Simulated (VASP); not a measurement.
**Hf2InSi: single point with PBE**

The system is Hf2InSi.

```
Hf In Si
1.0
     3.92697    0.00000    0.00000
     0.00000    1.93912    5.17348
     0.00000   -1.93912    5.17348
Hf In Si
2 1 1
Direct
  0.50000 0.14618 0.14618
  0.00000 0.85333 0.85333
  0.50000 0.42166 0.42166
  0.00000 0.57883 0.57883
```

The cell comes from a database or a generator and needn't be the stable form of this composition.

The cell isn't the ideal one: Al replaced by In, lengths x 1.022, strained and moved within the space group.

```
Program                : VASP 6.6.1
Task                   : single point
Functional             : PBE
Potentials or basis    : VASP PAW PBE potentials, release 64 (Hf_pv, In_d, Si)
Cutoff                 : 520 eV
k mesh                 : 6 × 6 × 6
Occupations            : gaussian, width 0.1 eV
Spin                   : no spin polarisation
Dipole correction      : no
Further INCAR settings : ALGO = Fast; EDIFF = 1e-07; NBANDS = 26
```

The pressure is 1.7 GPa, the largest force is 1.419 eV/Å and the band gap on the k mesh is none (metal or under the smearing width).

Forces on the atoms (eV/Å):
```
Hf   0.000  0.000 -0.036
Hf   0.000  0.000 -0.738
In   0.000  0.000 -0.645
Si   0.000  0.000  1.419
```

Stress tensor (GPa, compression positive):
```
 3.71  0.00  0.00
 0.00 -0.16  0.00
 0.00  0.00  1.62
```

Levels at points of the mesh, in eV from the Fermi level:
```tsv
k point	band 15	band 16	band 17	band 18	band 19	band 20	band 21	band 22	band 23	band 24
(0.00, 0.00, 0.00)	-1.68	-1.58	-1.43	-0.08	0.69	0.90	1.47	2.53	2.60	2.90
(0.50, 0.00, 0.00)	-2.84	-2.01	-1.71	-1.44	-1.23	2.77	2.97	3.09	3.12	3.14
(0.00, 0.50, 0.00)	-3.49	-2.48	-1.66	-0.46	0.11	1.42	1.55	2.80	2.98	3.17
(0.50, 0.50, 0.00)	-3.23	-2.92	-2.25	-1.03	-1.02	2.41	2.92	3.02	3.46	3.57
(0.00, 0.50, 0.50)	-1.82	-1.53	-1.19	-0.69	1.24	1.33	1.36	1.98	2.94	3.02
(0.50, 0.50, 0.50)	-4.29	-1.47	-0.53	-0.47	-0.23	1.20	1.56	1.83	2.36	3.03
```

Wall time 2.1 min on 1 thread of Intel(R) Xeon(R) 6975P-C (Granite Rapids), on a shared host, peak memory 0.28 GiB.

Caveat: forces of over 1 eV/Å show positions far from the minimum, so gaps and moduli don't describe the material at rest. Spin-orbit coupling is left out, which matters for the levels of Hf.
